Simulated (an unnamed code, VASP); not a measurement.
# Cross-check of AlAs between VASP and the unnamed code

Aim: how closely do two programs agree when they are given the same cell, functional and k mesh? The cell is taken from a series of runs on this material, whose earlier steps may have relaxed, scaled, displaced or heated it; both programs get it as it stands.

Main program and level: unnamed code; plane waves, with VASP 6.6.1 beside it; LDA.

## (1) Set-up

The structure is cubic, space group F-43m (No. 216). Conventional cell: a = 5.739 Å, b = 5.739 Å, c = 5.739 Å, α = 90.00°, β = 90.00°, γ = 90.00°. Nearest to Al lie 4 As at 2.49 Å. Nearest to As lie 4 Al at 2.49 Å. Farther neighbours are not listed.

Coordinates:

```xyz
2
Lattice="0.0000 2.8696 2.8696 2.8696 0.0000 2.8696 2.8696 2.8696 0.0000" Properties=species:S:1:pos:R:3 pbc="T T T"
Al    0.0000    0.0000    0.0000
As    4.3045    4.3045    4.3045
```

## (2) VASP: zone-centre phonons, LDA

Second derivatives magnify differences that forces hide, and they need a tight electronic threshold.

Lines of VASP's logs that name or quote its potential files are left out.

Input file INCAR:

```
SYSTEM = AlAs
PREC = Accurate
ENCUT = 500
EDIFF = 1E-08
NELM = 120
ISMEAR = 0
SIGMA = 0.01
LREAL = .FALSE.
ALGO = Normal
GGA = CA
NBANDS = 10
LORBIT = 11
LWAVE = .FALSE.
LCHARG = .FALSE.
ISIF = 2
IBRION = 8
LEPSILON = .TRUE.
LASPH = .TRUE.
GGA_COMPAT = .FALSE.
EFERMI = MIDGAP
KPAR = 2
```

Input file POSCAR:

```
AlAs
1.0
    0.0000000000      2.8696357615      2.8696357615
    2.8696357615      0.0000000000      2.8696357615
    2.8696357615      2.8696357615      0.0000000000
Al As
1 1
Direct
    0.0000000000      0.0000000000      0.0000000000
    0.7500000000      0.7500000000      0.7500000000
```

Input file KPOINTS:

```
Automatic mesh
0
Gamma
12 12 12
0 0 0
```

The projector-augmented-wave data sets are Al and As (LDA family, release 64).

Command:

```sh
mpirun -np 2 vasp_std
```

Numbers of over 12 decimals in the logs are rounded to 6 here.

The program printed:

```text
[banner, memory and clock lines left out]
running    2 mpi-ranks, on    1 nodes
 distrk:  each k-point on    1 cores,    2 groups
 distr:  one band on    1 cores,    1 groups

 POSCAR found type information on POSCAR AlAs
 POSCAR found :  2 types and       2 ions
 LDA part: xc-table for (Slater(with rela. corr.)+CA(PZ))
 , standard interpolation
 POSCAR, INCAR and KPOINTS ok, starting setup
 FFT: planning ... GRIDC
 FFT: planning ... GRID_SOFT
 FFT: planning ... GRID
 WAVECAR not read
 entering main loop
       N       E                     dE             d eps       ncg     rms          rms(c)
DAV:   1     0.131695136065E+02    0.13170E+02   -0.29626E+03  1440   0.584E+02
DAV:   2    -0.982832306519E+01   -0.22998E+02   -0.22070E+02  1852   0.881E+01
DAV:   3    -0.107818508725E+02   -0.95353E+00   -0.95169E+00  1778   0.192E+01
DAV:   4    -0.107885870453E+02   -0.67362E-02   -0.67357E-02  1710   0.191E+00
DAV:   5    -0.107886697331E+02   -0.82688E-04   -0.82687E-04  1728   0.205E-01    0.323E+00
DAV:   6    -0.105420206336E+02    0.24665E+00   -0.44049E-01  1544   0.250E+00    0.181E+00
DAV:   7    -0.104908022419E+02    0.51218E-01   -0.17727E-01  1714   0.170E+00    0.655E-01
DAV:   8    -0.104870154729E+02    0.37868E-02   -0.13472E-02  1562   0.552E-01    0.974E-02
DAV:   9    -0.104869604059E+02    0.55067E-04   -0.84179E-04  1596   0.152E-01    0.468E-02
DAV:  10    -0.104869771822E+02   -0.16776E-04   -0.34690E-05  1618   0.334E-02    0.813E-03
DAV:  11    -0.104869781847E+02   -0.10025E-05   -0.24046E-06  1740   0.890E-03    0.464E-03
DAV:  12    -0.104869779414E+02    0.24329E-06   -0.12450E-06  1582   0.455E-03    0.140E-03
DAV:  13    -0.104869779418E+02   -0.44986E-09   -0.35104E-08  1642   0.123E-03
   1 F= -.10486978E+02 E0= -.10486978E+02  d E =0.000000E+00
 Linear response reoptimize wavefunctions to high precision
DAV:   1    -0.104869779394E+02    0.24203E-08   -0.80182E-09  1592   0.389E-04
DAV:   2    -0.104869779394E+02   -0.24158E-10   -0.14244E-10   824   0.881E-05
 Linear response G [H, r] |phi>, progress :
  Direction:   1
       N       E                     dE             d eps       ncg     rms
RMM:   1    -0.453679286699E+02   -0.45368E+02    0.23116E+01  3697   0.446E+01
RMM:   2    -0.359892428113E+02    0.93787E+01   -0.55491E+00  2368   0.116E+01
RMM:   3    -0.358427794165E+02    0.14646E+00   -0.32918E-01  2409   0.162E+00
RMM:   4    -0.358221451136E+02    0.20634E-01   -0.49433E-02  2562   0.253E-01
RMM:   5    -0.358176865433E+02    0.44586E-02   -0.33909E-03  2544   0.444E-02
RMM:   6    -0.358173922385E+02    0.29430E-03   -0.39613E-04  2633   0.877E-03
RMM:   7    -0.358173503855E+02    0.41853E-04    0.25672E-05  2628   0.183E-03
RMM:   8    -0.358173491531E+02    0.12324E-05    0.43941E-05  2667   0.462E-04
RMM:   9    -0.358173487842E+02    0.36891E-06    0.53035E-05  2270   0.174E-04
RMM:  10    -0.358173483604E+02    0.42379E-06    0.53416E-05  1764   0.122E-04
RMM:  11    -0.358173487185E+02   -0.35815E-06    0.53250E-05  1538   0.118E-04
RMM:  12    -0.358173487414E+02   -0.22853E-07    0.51029E-05  1385   0.118E-04
RMM:  13    -0.358173479109E+02    0.83043E-06    0.52911E-05  1141   0.118E-04
 Linear response G [H, r] |phi>, progress :
  Direction:   2
       N       E                     dE             d eps       ncg     rms
RMM:   1    -0.471910062291E+02   -0.47191E+02   -0.24312E+01  3676   0.433E+01
RMM:   2    -0.379983348957E+02    0.91927E+01   -0.49232E+00  2356   0.110E+01
RMM:   3    -0.378598117684E+02    0.13852E+00   -0.31430E-01  2420   0.149E+00
RMM:   4    -0.378391179124E+02    0.20694E-01   -0.49379E-02  2563   0.236E-01
RMM:   5    -0.378346591147E+02    0.44588E-02   -0.35329E-03  2558   0.419E-02
RMM:   6    -0.378343655935E+02    0.29352E-03   -0.55289E-04  2638   0.826E-03
RMM:   7    -0.378343217316E+02    0.43862E-04   -0.11510E-04  2622   0.173E-03
RMM:   8    -0.378343201142E+02    0.16173E-05   -0.11451E-04  2681   0.444E-04
RMM:   9    -0.378343187427E+02    0.13715E-05   -0.13264E-04  2204   0.176E-04
RMM:  10    -0.378343150399E+02    0.37029E-05   -0.65637E-05  1743   0.131E-04
RMM:  11    -0.378343159664E+02   -0.92651E-06   -0.63988E-05  1497   0.127E-04
RMM:  12    -0.378343159285E+02    0.37819E-07   -0.61677E-05  1359   0.127E-04
RMM:  13    -0.378343159238E+02    0.47424E-08   -0.61709E-05  1129   0.127E-04
 Linear response G [H, r] |phi>, progress :
  Direction:   3
       N       E                     dE             d eps       ncg     rms
RMM:   1    -0.250061551263E+02   -0.25006E+02    0.19194E+02  3507   0.419E+01
RMM:   2    -0.228976321436E+02    0.21085E+01   -0.29812E+00  2354   0.100E+01
RMM:   3    -0.229034230098E+02   -0.57909E-02   -0.71633E-02  2364   0.146E+00
RMM:   4    -0.229037983047E+02   -0.37529E-03   -0.12952E-03  2498   0.232E-01
RMM:   5    -0.229038179847E+02   -0.19680E-04   -0.47080E-05  2511   0.407E-02
RMM:   6    -0.229038186543E+02   -0.66960E-06   -0.21223E-06  2595   0.835E-03
RMM:   7    -0.229038186870E+02   -0.32682E-07   -0.30973E-07  2610   0.176E-03
RMM:   8    -0.229038186919E+02   -0.49161E-08   -0.97917E-07  2538   0.457E-04
RMM:   9    -0.229038187012E+02   -0.92882E-08   -0.38098E-06  2163   0.165E-04
RMM:  10    -0.229038187218E+02   -0.20603E-07   -0.35359E-06  1840   0.111E-04
RMM:  11    -0.229038187218E+02    0.12410E-10   -0.27361E-06  1496   0.104E-04
[...]
RMM:   5    -0.636370114439E+00   -0.32428E-07   -0.55408E-08  2426   0.176E-03
RMM:   6    -0.636370117297E+00   -0.28580E-08    0.44459E-09  2432   0.337E-04
 change of polarisation eV/A/(eV/A) component  3 :     0.326    -0.459     1.273
 dielectric tensor                  component  3 :     1.247    -1.759     5.873
 Linear response to external field, progress :
  Direction:   1
       N       E                     dE             d eps       ncg     rms          rms(c)
RMM:   1    -0.122597738073E+01   -0.12260E+01   -0.54414E+00 12820   0.330E+00
RMM:   2    -0.126456209625E+01   -0.38585E-01   -0.14692E-02  9150   0.612E-01    0.154E+00
RMM:   3    -0.120688552819E+01    0.57677E-01   -0.38228E-02  9156   0.844E-01    0.851E-01
RMM:   4    -0.124213440277E+01   -0.35249E-01   -0.39839E-02  9164   0.903E-01    0.146E-01
RMM:   5    -0.125507418242E+01   -0.12940E-01   -0.11629E-03  9327   0.202E-01    0.198E-02
RMM:   6    -0.125579519133E+01   -0.72101E-03   -0.36729E-05  9588   0.339E-02    0.118E-02
RMM:   7    -0.125618455348E+01   -0.38936E-03   -0.24847E-06  9454   0.970E-03    0.937E-04
RMM:   8    -0.125618849972E+01   -0.39462E-05   -0.64963E-08  9986   0.124E-03    0.428E-04
RMM:   9    -0.125619093930E+01   -0.24396E-05    0.77488E-09  9815   0.373E-04    0.427E-05
RMM:  10    -0.125619152682E+01   -0.58752E-06    0.19932E-08  8858   0.753E-05    0.156E-05
RMM:  11    -0.125619106111E+01    0.46570E-06   -0.10468E-07  5234   0.290E-05    0.312E-06
 change of polarisation eV/A/(eV/A) component  1 :     2.330     0.651     0.373
 dielectric tensor                  component  1 :     9.922     2.494     1.429
 Linear response to external field, progress :
  Direction:   2
       N       E                     dE             d eps       ncg     rms          rms(c)
RMM:   1    -0.122604582651E+01   -0.12260E+01   -0.54420E+00 12820   0.330E+00
RMM:   2    -0.126456247552E+01   -0.38517E-01   -0.14651E-02  9144   0.612E-01    0.154E+00
RMM:   3    -0.120688539704E+01    0.57677E-01   -0.38222E-02  9154   0.844E-01    0.851E-01
RMM:   4    -0.124213266004E+01   -0.35247E-01   -0.39826E-02  9159   0.903E-01    0.146E-01
RMM:   5    -0.125507432347E+01   -0.12942E-01   -0.11619E-03  9323   0.202E-01    0.198E-02
RMM:   6    -0.125579486596E+01   -0.72054E-03   -0.36585E-05  9588   0.339E-02    0.118E-02
RMM:   7    -0.125618453863E+01   -0.38967E-03   -0.24815E-06  9446   0.969E-03    0.938E-04
RMM:   8    -0.125618846337E+01   -0.39247E-05   -0.93048E-08  9982   0.124E-03    0.428E-04
RMM:   9    -0.125619091889E+01   -0.24555E-05   -0.87225E-08  9828   0.373E-04    0.434E-05
RMM:  10    -0.125619150308E+01   -0.58418E-06   -0.34393E-08  8849   0.755E-05    0.156E-05
RMM:  11    -0.125619104185E+01    0.46123E-06    0.79600E-08  5237   0.290E-05    0.305E-06
 change of polarisation eV/A/(eV/A) component  2 :     0.549     2.330     0.389
 dielectric tensor                  component  2 :     2.102     9.922     1.490
 Linear response to external field, progress :
  Direction:   3
       N       E                     dE             d eps       ncg     rms          rms(c)
RMM:   1    -0.122517891353E+01   -0.12252E+01   -0.54334E+00 12814   0.330E+00
RMM:   2    -0.126455708227E+01   -0.39378E-01   -0.14731E-02  9150   0.612E-01    0.154E+00
RMM:   3    -0.120688517926E+01    0.57672E-01   -0.38249E-02  9154   0.844E-01    0.851E-01
RMM:   4    -0.124213272553E+01   -0.35248E-01   -0.39850E-02  9162   0.903E-01    0.146E-01
RMM:   5    -0.125507458491E+01   -0.12942E-01   -0.11629E-03  9323   0.202E-01    0.198E-02
RMM:   6    -0.125579468489E+01   -0.72010E-03   -0.36686E-05  9592   0.339E-02    0.118E-02
RMM:   7    -0.125618440669E+01   -0.38972E-03   -0.24864E-06  9448   0.969E-03    0.938E-04
RMM:   8    -0.125618834955E+01   -0.39429E-05   -0.73857E-08  9996   0.124E-03    0.427E-04
RMM:   9    -0.125619078194E+01   -0.24324E-05   -0.30301E-08  9809   0.373E-04    0.434E-05
RMM:  10    -0.125619137095E+01   -0.58901E-06   -0.22812E-08  8853   0.753E-05    0.156E-05
RMM:  11    -0.125619090792E+01    0.46303E-06   -0.19807E-08  5235   0.288E-05    0.305E-06
 change of polarisation eV/A/(eV/A) component  3 :     0.461     0.563     2.330
 dielectric tensor                  component  3 :     1.765     2.157     9.922
 Linear response DOF=           2
 Linear response progress:
  Degree of freedom:   1/  2
       N       E                     dE             d eps       ncg     rms          rms(c)
RMM:   1    -0.692941635965E-02   -0.69294E-02    0.14358E-03 13148   0.532E-01
RMM:   2    -0.586096202460E-02    0.10685E-02   -0.57555E-04  8667   0.135E-01    0.470E-02
RMM:   3    -0.578126156845E-02    0.79700E-04   -0.34564E-06  9267   0.238E-02    0.288E-02
RMM:   4    -0.572977356671E-02    0.51488E-04   -0.13460E-05  9102   0.190E-02    0.184E-03
RMM:   5    -0.572298834998E-02    0.67852E-05   -0.27862E-07  9513   0.250E-03    0.712E-04
RMM:   6    -0.572028985150E-02    0.26985E-05   -0.18090E-07  9484   0.819E-04    0.216E-04
RMM:   7    -0.571995049301E-02    0.33936E-06   -0.24744E-07  9555   0.203E-04    0.371E-05
RMM:   8    -0.571996042134E-02   -0.99283E-08   -0.31115E-08  9783   0.337E-05    0.163E-05
 first order change of Fermi-energy   0.90474E+00
 force on displaced ion       1 direction 1 :  -8.289   0.000   0.000
 Born effective charge ion    1 direction 1 :   2.166   0.000   0.000
 Linear response progress:
  Degree of freedom:   2/  2
       N       E                     dE             d eps       ncg     rms          rms(c)
RMM:   1    -0.458689519873E-01   -0.45869E-01    0.86761E-02 12879   0.118E+00
RMM:   2    -0.460259571570E-01   -0.15701E-03   -0.10173E-03  8918   0.199E-01    0.843E-02
RMM:   3    -0.461417625766E-01   -0.11581E-03   -0.10137E-04  9218   0.425E-02    0.477E-02
RMM:   4    -0.464740367490E-01   -0.33227E-03   -0.81288E-05  9066   0.369E-02    0.579E-03
RMM:   5    -0.464637866528E-01    0.10250E-04   -0.59947E-06  9492   0.704E-03    0.203E-03
RMM:   6    -0.464579068219E-01    0.58798E-05   -0.15975E-07  9747   0.106E-03    0.113E-03
RMM:   7    -0.464549071852E-01    0.29996E-05   -0.90284E-08  9623   0.371E-04    0.137E-04
RMM:   8    -0.464549148481E-01   -0.76630E-08   -0.91852E-08  9865   0.842E-05    0.246E-05
 first order change of Fermi-energy  -0.90451E+00
 force on displaced ion       2 direction 1 :  -8.285   0.000   0.000
 Born effective charge ion    2 direction 1 :  -2.175   0.000   0.000
 Born effective charges drift removed
 Linear response finished
```

Parts of OUTCAR (step 2):

```text
ion  position               nearest neighbor table
   1  0.000  0.000  0.000-   2 2.49   2 2.49   2 2.49   2 2.49
   2  0.750  0.750  0.750-   1 2.49   1 2.49   1 2.49   1 2.49

  LATTYP: Found a face centered cubic cell.
 ALAT       =     5.7392715230

 Subroutine GETGRP returns: Found 24 space group operations
 (whereof 24 operations were pure point group operations)

The static configuration has the point symmetry T_d .

 Found     72 irreducible k-points:

   k-points           NKPTS =     72   k-points in BZ     NKDIM =     72   number of bands    NBANDS=     10

   dimension x,y,z NGX =    30 NGY =   30 NGZ =   30
   dimension x,y,z NGXF=    60 NGYF=   60 NGZF=   60

   ENCUT  =  500.0 eV  36.75 Ry    6.06 a.u.   7.40  7.40  7.40*2*pi/ulx,y,z

   NELECT =       8.0000    total number of electrons

 k-points in reciprocal lattice and weights: Automatic mesh
   0.00000000  0.00000000  0.00000000       0.001
   0.08333333  0.00000000  0.00000000       0.005
   0.16666667  0.00000000  0.00000000       0.005
   0.25000000  0.00000000  0.00000000       0.005
   0.33333333  0.00000000  0.00000000       0.005
   0.41666667  0.00000000  0.00000000       0.005
   0.50000000  0.00000000  0.00000000       0.002
   0.08333333  0.08333333  0.00000000       0.003
   0.16666667  0.08333333  0.00000000       0.014
[...]
-0.33333333  0.50000000  0.16666667       0.007
  -0.25000000  0.50000000  0.25000000       0.003

 average (electrostatic) potential at core
       1 -74.7896       2 -53.3708

  Total       -1.0649895     -1.0649895     -1.0649895     -0.0000000      0.0000000      0.0000000
  in kB      -36.1031893    -36.1031893    -36.1031893     -0.0000000      0.0000000      0.0000000
  external PRESSURE =     -36.1031893 kB  Pullay stress =       0.0000000 kB

  energy-cutoff  :      500.00
  volume of cell :       47.26
      direct lattice vectors                 reciprocal lattice vectors
     0.000000000  2.869635762  2.869635762    -0.174238141  0.174238141  0.174238141
     2.869635762  0.000000000  2.869635762     0.174238141 -0.174238141  0.174238141
     2.869635762  2.869635762  0.000000000     0.174238141  0.174238141 -0.174238141

 POSITION                                       TOTAL-FORCE (eV/Angst)
 -----------------------------------------------------------------------------------
      0.00000      0.00000      0.00000         0.000000      0.000000      0.000000
      4.30445      4.30445      4.30445        -0.000000     -0.000000     -0.000000
 -----------------------------------------------------------------------------------
    total drift:                                0.000000      0.000000      0.000000

 MACROSCOPIC STATIC DIELECTRIC TENSOR (including local field effects in DFT)
 ------------------------------------------------------
           9.922120     0.000000    -0.000000
           0.000000     9.922120     0.000000
          -0.000000     0.000000     9.922120
 ------------------------------------------------------

 PIEZOELECTRIC TENSOR (including local field effects)  for field in x, y, z        (C/m^2)
          XX          YY          ZZ          XY          YZ          ZX
  --------------------------------------------------------------------------------
  x     0.00000    -0.00000    -0.00000     0.00000     0.67692     0.00000
  y    -0.00000     0.00000    -0.00000     0.00000     0.00000     0.67692
  z    -0.00000    -0.00000     0.00000     0.67692     0.00000     0.00000

 BORN EFFECTIVE CHARGES (including local field effects) (in |e|, cummulative output)
 ---------------------------------------------------------------------------------
 ion    1
    1     2.17263     0.00000     0.00000
    2     0.00000     2.17263     0.00000
    3    -0.00000     0.00000     2.17263
 ion    2
    1    -2.17263    -0.00000    -0.00000
    2     0.00000    -2.17263    -0.00000
    3     0.00000    -0.00000    -2.17263

 Eigenvectors and eigenvalues of the dynamical matrix
 ----------------------------------------------------

   1 f  =   10.104943 THz    63.491231 2PiTHz  337.064627 cm-1    41.790669 meV
             X         Y         Z           dx          dy          dz
      0.000000  0.000000  0.000000     0.000000   -0.857510    0.000000
      4.304454  4.304454  4.304454     0.000000    0.514468    0.000000

   2 f  =   10.104943 THz    63.491231 2PiTHz  337.064627 cm-1    41.790669 meV
             X         Y         Z           dx          dy          dz
      0.000000  0.000000  0.000000     0.000000    0.000000    0.857510
      4.304454  4.304454  4.304454     0.000000    0.000000   -0.514468

   3 f  =   10.104943 THz    63.491231 2PiTHz  337.064627 cm-1    41.790669 meV
             X         Y         Z           dx          dy          dz
      0.000000  0.000000  0.000000     0.857510   -0.000000    0.000000
      4.304454  4.304454  4.304454    -0.514468    0.000000    0.000000

   4 f/i=    0.001077 THz     0.006765 2PiTHz    0.035915 cm-1     0.004453 meV
             X         Y         Z           dx          dy          dz
      0.000000  0.000000  0.000000     0.000000    0.514468    0.000000
      4.304454  4.304454  4.304454    -0.000000    0.857510    0.000000

   5 f/i=    0.001077 THz     0.006765 2PiTHz    0.035915 cm-1     0.004453 meV
             X         Y         Z           dx          dy          dz
      0.000000  0.000000  0.000000    -0.514468   -0.000000    0.000000
      4.304454  4.304454  4.304454    -0.857510    0.000000    0.000000

   6 f/i=    0.001077 THz     0.006765 2PiTHz    0.035915 cm-1     0.004453 meV
             X         Y         Z           dx          dy          dz
      0.000000  0.000000  0.000000     0.000000    0.000000   -0.514468
      4.304454  4.304454  4.304454     0.000000    0.000000   -0.857510

 MACROSCOPIC STATIC DIELECTRIC TENSOR IONIC CONTRIBUTION
 ------------------------------------------------------
           2.180877     0.000000    -0.000000
           0.000000     2.180877     0.000000
          -0.000000     0.000000     2.180877
 ------------------------------------------------------

 ELASTIC MODULI CONTR FROM IONIC RELAXATION (kBar)
 Direction    XX          YY          ZZ          XY          YZ          ZX
 --------------------------------------------------------------------------------
 XX          -0.0000     -0.0000      0.0000     -0.0000      0.0000     -0.0000
 YY          -0.0000     -0.0000     -0.0000     -0.0000     -0.0000     -0.0000
 ZZ           0.0000     -0.0000     -0.0000      0.0000     -0.0000     -0.0000
 XY          -0.0000     -0.0000      0.0000   -145.5653      0.0000      0.0000
 YZ           0.0000     -0.0000     -0.0000      0.0000   -145.5653      0.0000
 ZX          -0.0000     -0.0000     -0.0000      0.0000      0.0000   -145.5653
 --------------------------------------------------------------------------------

 PIEZOELECTRIC TENSOR IONIC CONTR  for field in x, y, z        (C/m^2)
          XX          YY          ZZ          XY          YZ          ZX
  --------------------------------------------------------------------------------
  x     0.00000    -0.00000    -0.00000    -0.00000    -0.53017    -0.00000
  y    -0.00000    -0.00000    -0.00000    -0.00000     0.00000    -0.53017
  z    -0.00000    -0.00000     0.00000    -0.53017     0.00000    -0.00000
```

(Part 1 of 2 ends here.)

[Lines on the potential files, build, host, timing and source positions are cut from VASP's logs without a mark.]

[Logs are printed without paths, hosts, clocks, repeated set-up lines and the standing remarks that a program may print on its own settings, such as how far it seeks lower states.]

[Hosts, paths, dates, database ids (printed as entryN), source tags and the programs' standing remarks are cut or masked in the printed files.]

[VASP runs that did not converge can be left out without a line of their own.]
